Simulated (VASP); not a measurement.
# YTe (Fm-3m) in VASP: a series of runs

YTe is run at these levels: PBEsol; tasks: electric field gradients.

All numbers are computed with VASP 6.6.1; they aren't measurements. Logs are shortened: lines on timing, memory, paths and dates and some standing lists are left out, and cuts for length are marked.

### 1 The cell of the first run

It takes space group Fm-3m (No. 225, cubic). The conventional cell has a = 6.175 Å, b = 6.175 Å, c = 6.175 Å, α = 90.00°, β = 90.00°, γ = 90.00°. Within 4.1 Å of Y (site symmetry m-3m) lie 6 Te at 3.09 Å. Within 4.1 Å of Te (site symmetry m-3m) lie 6 Y at 3.09 Å.

### 2 Electric field gradients, PBEsol (29.44 Å³/atom)

The input, INCAR:

```
PREC = Accurate
ENCUT = 520
EDIFF = 1E-8
ISMEAR = -1
SIGMA = 0.05
LREAL = False
LASPH = True
NELM = 80
ALGO = Normal
ISIF = 2
LWAVE = False
LCHARG = False
GGA = PS
LEFG = True
NBANDS = 16
```

The input, KPOINTS:

```
Automatic mesh
0
Gamma
  12 12 12
```

The input, POSCAR:

```
YTe
1.0
    0.0000000000      3.0876032831      3.0876032831
    3.0876032831      0.0000000000      3.0876032831
    3.0876032831      3.0876032831      0.0000000000
Y Te
1 1
Direct
    0.0000000000      0.0000000000      0.0000000000
    0.5000000000      0.5000000000      0.5000000000
```

Potentials or basis: VASP PAW PBE potentials, release 64 (Y_sv, Te).

Run with:

```
$ cat potpaw_PBE.64/Y_sv/POTCAR potpaw_PBE.64/Te/POTCAR > POTCAR
$ mpirun -np 1 vasp_std > vasp.out
```

OUTCAR:

```text
PREC = Accurate
   ENCUT = 520
   EDIFF = 1E-8
   ISMEAR = -1
   LREAL = False
   LASPH = True
   NELM = 80
   ISIF = 2
   GGA = PS

 ion  position               nearest neighbor table
   1  0.000  0.000  0.000-   2 3.09   2 3.09   2 3.09   2 3.09   2 3.09   2 3.09
   2  0.500  0.500  0.500-   1 3.09   1 3.09   1 3.09   1 3.09   1 3.09   1 3.09

  LATTYP: Found a face centered cubic cell.
 ALAT       =     6.1752065662

  Lattice vectors:

 A1 = (   0.0000000000,   3.0876032831,   3.0876032831)
 A2 = (   3.0876032831,   0.0000000000,   3.0876032831)
 A3 = (   3.0876032831,   3.0876032831,   0.0000000000)

Analysis of symmetry for initial positions (statically):
=====================================================================
 Subroutine PRICEL returns:
 Original cell was already a primitive cell.

 Routine SETGRP: Setting up the symmetry group for a
 face centered cubic supercell.

 Subroutine GETGRP returns: Found 48 space group operations
 (whereof 48 operations were pure point group operations)
 out of a pool of 48 trial point group operations.

The static configuration has the point symmetry O_h .

Analysis of symmetry for dynamics (positions and initial velocities):
=====================================================================
 Subroutine PRICEL returns:
 Original cell was already a primitive cell.

 Routine SETGRP: Setting up the symmetry group for a
 face centered cubic supercell.

 Subroutine GETGRP returns: Found 48 space group operations
 (whereof 48 operations were pure point group operations)
 out of a pool of 48 trial point group operations.

The dynamic configuration has the point symmetry O_h .

 Subroutine INISYM returns: Found 48 space group operations
 (whereof 48 operations are pure point group operations),
 and found     1 'primitive' translations

----------------------------------------------------------------------------------------

                                     Primitive cell

  volume of cell :      58.8701

  direct lattice vectors                    reciprocal lattice vectors
     0.000000000  3.087603283  3.087603283    -0.161937903  0.161937903  0.161937903
     3.087603283  0.000000000  3.087603283     0.161937903 -0.161937903  0.161937903
     3.087603283  3.087603283  0.000000000     0.161937903  0.161937903 -0.161937903

  length of vectors
[... 114 lines left out ...]
  energy-cutoff  :      520.00
  volume of cell :       58.87
 maximum number of plane-waves:      1604
   NGX = 17   NGY = 17   NGZ = 17

 number of electron      16.9999999 magnetization

 Free energy of the ion-electron system (eV)
  ---------------------------------------------------
  ext. energy  EPLUGINS =         0.00000000
  ---------------------------------------------------
  free energy    TOTEN  =       -13.07380825 eV

  energy without entropy =      -13.06642736  energy(sigma->0) =      -13.07011780

 E-fermi :   6.5649     XC(G=0):  -9.8719

 val. band max:        6.5608496902   @ k =   0.1667   0.0000   0.0000
 cond. band min:       6.5878055106   @ k =  -0.0833   0.0833   0.0000
 fundamental gap:      0.0269558204
 Fermi energy:         6.5648768459

 k-point     1 :       0.0000    0.0000    0.0000
  band No.  band energies     occupation
      1     -37.2511      2.00000
      2     -17.2547      2.00000
      3     -17.2547      2.00000
      4     -17.2547      2.00000
      5      -6.5729      2.00000
      6       4.3251      2.00000
[... 433 lines left out ...]
      3     -17.2807      2.00000
      4     -17.2645      2.00000
      5      -5.5697      2.00000
      6       0.6607      2.00000
[... 8 lines left out ...]
     15      12.3901      0.00000
     16      12.7337      0.00000

 [... further k-points ...]
[... 5 lines left out ...]
  --------------------------------------------------------------------------------------
  -------------------------------------------------------------------------------------
  Total       -1.0505118     -1.0505118     -1.0505118      0.0000000      0.0000000      0.0000000
  in kB      -28.5901893    -28.5901893    -28.5901893      0.0000000      0.0000000      0.0000000
  external PRESSURE =     -28.5901893 kB  Pullay stress =       0.0000000 kB

 VOLUME and BASIS-vectors are now :
 -----------------------------------------------------------------------------
  energy-cutoff  :      520.00
  volume of cell :       58.87
      direct lattice vectors                 reciprocal lattice vectors
     0.000000000  3.087603283  3.087603283    -0.161937903  0.161937903  0.161937903
     3.087603283  0.000000000  3.087603283     0.161937903 -0.161937903  0.161937903
     3.087603283  3.087603283  0.000000000     0.161937903  0.161937903 -0.161937903

 POSITION                                       TOTAL-FORCE (eV/Angst)
 -----------------------------------------------------------------------------------
      0.00000      0.00000      0.00000         0.000000      0.000000     -0.000000
      3.08760      3.08760      3.08760         0.000000      0.000000      0.000000
 -----------------------------------------------------------------------------------
    total drift:                                0.000000     -0.000000     -0.000000

  FREE ENERGIE OF THE ION-ELECTRON SYSTEM (eV)
  ---------------------------------------------------
  free  energy   TOTEN  =       -13.0738082467 eV

  energy  without entropy=      -13.0664273604  energy(sigma->0) =      -13.07011780

 Electric field gradients (V/A^2)
---------------------------------------------------------------------
 ion       V_xx      V_yy      V_zz      V_xy      V_xz      V_yz
---------------------------------------------------------------------
   1       0.000    -0.000    -0.000     0.000     0.000     0.000
   2      -0.000    -0.000    -0.000     0.000     0.000     0.000
---------------------------------------------------------------------

 Electric field gradients after diagonalization (V/A^2)
 (convention: |V_zz| > |V_xx| > |V_yy|)
----------------------------------------------------------------------
 ion       V_xx      V_yy      V_zz     asymmetry (V_yy - V_xx)/ V_zz
----------------------------------------------------------------------
   1      -0.000    -0.000     0.000       0.000
   2      -0.000    -0.000     0.000       0.000
----------------------------------------------------------------------

           NMR quadrupolar parameters

 Cq : quadrupolar parameter    Cq=e*Q*V_zz/h
 eta: asymmetry parameters     (V_yy - V_xx)/ V_zz
 Q  : nuclear electric quadrupole moment in mb (millibarn)
----------------------------------------------------------------------
 ion       Cq(MHz)       eta       Q (mb)
----------------------------------------------------------------------
   1       0.000       0.000       1.000
   2       0.000       0.000       1.000
----------------------------------------------------------------------
```

Wall time 83 s (1 thread of Intel Xeon 8259CL, shared host); peak memory 0.24 GiB.

What came out:

```yaml
Free_energy: -13.0738 eV
Pressure: -2.9 GPa
Band_gap_on_the_k_mesh: zero (an odd number of electrons rules out a gap without spin polarisation)
Largest_electric_field_gradient_by_atom: under 0.05 V/Å² on every atom
```

Levels at points of the mesh, in eV from the Fermi level:
| k point | band 6 | band 7 | band 8 | band 9 | band 10 | band 11 | band 12 | band 13 |
| --- | --- | --- | --- | --- | --- | --- | --- | --- |
| (0.00, 0.00, 0.00) | -2.24 | -2.24 | -2.24 | -0.26 | -0.26 | -0.26 | 0.31 | 0.31 |
| (0.50, 0.00, 0.00) | -6.24 | -4.09 | -4.09 | 1.47 | 1.68 | 1.68 | 1.80 | 4.40 |
| (0.50, 0.50, 0.00) | -5.08 | -3.34 | -3.34 | -1.85 | 1.18 | 1.27 | 2.42 | 2.42 |

Caveat: the PAW data sets were made with another functional, which shifts forces and pressure a little; spin-orbit coupling is left out, which moves the levels of the heavy elements.

### 3 Electric field gradients, PBEsol (30.00 Å³/atom)

This run uses another cell than the first one, of 30.00 Å³/atom.

The input, INCAR:

```
SYSTEM = YTe
PREC     = Accurate       ! precision mode
ENCUT    = 520            ! plane-wave cutoff, eV
EDIFF    = 1E-8           ! SCF threshold, eV
ISMEAR   = -1             ! smearing method
SIGMA    = 0.05           ! smearing width, eV
LREAL    = .FALSE.        ! projectors in reciprocal space
LASPH    = .TRUE.         ! aspherical terms in the spheres
NELM     = 60             ! most SCF steps
ALGO     = Normal         ! electronic algorithm
ISIF     = 2              ! what is computed and relaxed
LWAVE    = .FALSE.        ! write WAVECAR
LCHARG   = .FALSE.        ! write CHGCAR
GGA      = PS             ! functional
LEFG     = .TRUE.       
NBANDS   = 16             ! bands
```

The input, KPOINTS:

```
Automatic mesh
0
G
  12 12 12
  0 0 0
```

The input, POSCAR:

```
YTe
1.0
    0.0000000000      3.1072700763      3.1072700763
    3.1072700763      0.0000000000      3.1072700763
    3.1072700763      3.1072700763      0.0000000000
Y Te
1 1
Direct
    0.0000000000      0.0000000000      0.0000000000
    0.5000000000      0.5000000000      0.5000000000
```

Potentials or basis: VASP PAW PBE potentials, release 64 (Y_sv, Te).

Run with:

```
$ cat potpaw_PBE.64/Y_sv/POTCAR potpaw_PBE.64/Te/POTCAR > POTCAR
$ mpirun -np 1 vasp_std > vasp.out
```

OUTCAR:

```text
SYSTEM = YTe
   PREC = Accurate
   ENCUT = 520
   EDIFF = 1E-8
   ISMEAR = -1
   LREAL = .FALSE.
   LASPH = .TRUE.
   NELM = 60
   ISIF = 2
   GGA = PS

 ion  position               nearest neighbor table
   1  0.000  0.000  0.000-   2 3.11   2 3.11   2 3.11   2 3.11   2 3.11   2 3.11
   2  0.500  0.500  0.500-   1 3.11   1 3.11   1 3.11   1 3.11   1 3.11   1 3.11

  LATTYP: Found a face centered cubic cell.
 ALAT       =     6.2145401526

  Lattice vectors:

 A1 = (   0.0000000000,   3.1072700763,   3.1072700763)
[... 669 lines left out ...]
  ---------------------------------------------------
  free  energy   TOTEN  =       -13.0499925861 eV

  energy  without entropy=      -13.0422966331  energy(sigma->0) =      -13.04614461

 Electric field gradients (V/A^2)
---------------------------------------------------------------------
 ion       V_xx      V_yy      V_zz      V_xy      V_xz      V_yz
---------------------------------------------------------------------
   1      -0.000     0.000     0.000     0.000     0.000     0.000
   2      -0.000    -0.000     0.000     0.000     0.000     0.000
---------------------------------------------------------------------

 Electric field gradients after diagonalization (V/A^2)
 (convention: |V_zz| > |V_xx| > |V_yy|)
----------------------------------------------------------------------
 ion       V_xx      V_yy      V_zz     asymmetry (V_yy - V_xx)/ V_zz
----------------------------------------------------------------------
   1      -0.000    -0.000     0.000       0.000
   2      -0.000    -0.000     0.000       0.000
----------------------------------------------------------------------

           NMR quadrupolar parameters

 Cq : quadrupolar parameter    Cq=e*Q*V_zz/h
 eta: asymmetry parameters     (V_yy - V_xx)/ V_zz
 Q  : nuclear electric quadrupole moment in mb (millibarn)
----------------------------------------------------------------------
 ion       Cq(MHz)       eta       Q (mb)
----------------------------------------------------------------------
   1       0.000       0.000       1.000
   2       0.000       0.000       1.000
----------------------------------------------------------------------
```

OSZICAR:

```text
N       E                     dE             d eps       ncg     rms          rms(c)
DAV:   1     0.541699201275E+02    0.54170E+02   -0.74864E+03  2304   0.930E+02
DAV:   2    -0.104336208266E+02   -0.64604E+02   -0.61149E+02  3056   0.188E+02
DAV:   3    -0.135148651351E+02   -0.30812E+01   -0.30577E+01  3232   0.308E+01
DAV:   4    -0.136074019097E+02   -0.92537E-01   -0.92476E-01  3104   0.533E+00
DAV:   5    -0.136088871781E+02   -0.14853E-02   -0.14852E-02  3112   0.625E-01    0.205E+01
DAV:   6    -0.131219346995E+02    0.48695E+00   -0.64029E-01  2680   0.435E+00    0.149E+01
DAV:   7    -0.130675945341E+02    0.54340E-01   -0.46014E-01  3112   0.368E+00    0.347E+00
DAV:   8    -0.130509002346E+02    0.16694E-01   -0.11228E-01  2544   0.195E+00    0.335E-01
DAV:   9    -0.130501735129E+02    0.72672E-03   -0.54220E-03  2840   0.479E-01    0.237E-01
DAV:  10    -0.130499993141E+02    0.17420E-03   -0.59320E-04  2992   0.135E-01    0.176E-01
DAV:  11    -0.130499927933E+02    0.65208E-05   -0.80471E-05  2760   0.669E-02    0.587E-02
DAV:  12    -0.130499927662E+02    0.27118E-07   -0.10300E-05  3016   0.218E-02    0.430E-02
DAV:  13    -0.130499928596E+02   -0.93406E-07   -0.56024E-06  3776   0.139E-02    0.180E-02
DAV:  14    -0.130499927478E+02    0.11185E-06   -0.60058E-07  3048   0.499E-03    0.560E-03
DAV:  15    -0.130499926067E+02    0.14110E-06   -0.10120E-07  3144   0.174E-03    0.144E-03
DAV:  16    -0.130499925808E+02    0.25903E-07   -0.59333E-09  2144   0.338E-04    0.624E-04
DAV:  17    -0.130499925861E+02   -0.52664E-08   -0.94793E-10  1456   0.172E-04
   1 F= -.13049993E+02 E0= -.13046145E+02  d E =-.769595E-02
```

Wall time 2.3 min (1 thread of Intel Xeon 8259CL, shared host); peak memory 0.27 GiB.

Results:

```
Free energy                             : -13.0500 eV
Pressure                                : -3.9 GPa
Band gap on the k mesh                  : zero (an odd number of electrons rules out a gap without spin polarisation)
Largest electric field gradient by atom : under 0.05 V/Å² on every atom
```

Levels at points of the mesh, in eV from the Fermi level:
```
           k point  band 7  band 8  band 9  band 10  band 11  band 12
(0.00, 0.00, 0.00)   -2.26   -2.26   -0.25    -0.25    -0.25     0.30
(0.50, 0.00, 0.00)   -4.05   -4.05    1.44     1.64     1.64     1.75
(0.50, 0.50, 0.00)   -3.34   -3.34   -1.80     1.15     1.19     2.36
```

Caveat: the cell stands under tension; the PAW data sets were made with another functional, which shifts forces and pressure a little; spin-orbit coupling is left out, which moves the levels of the heavy elements.

(Part 1 of 2 ends here.)

The gap in the log of VASP goes by the Fermi energy; the results here count the filled bands.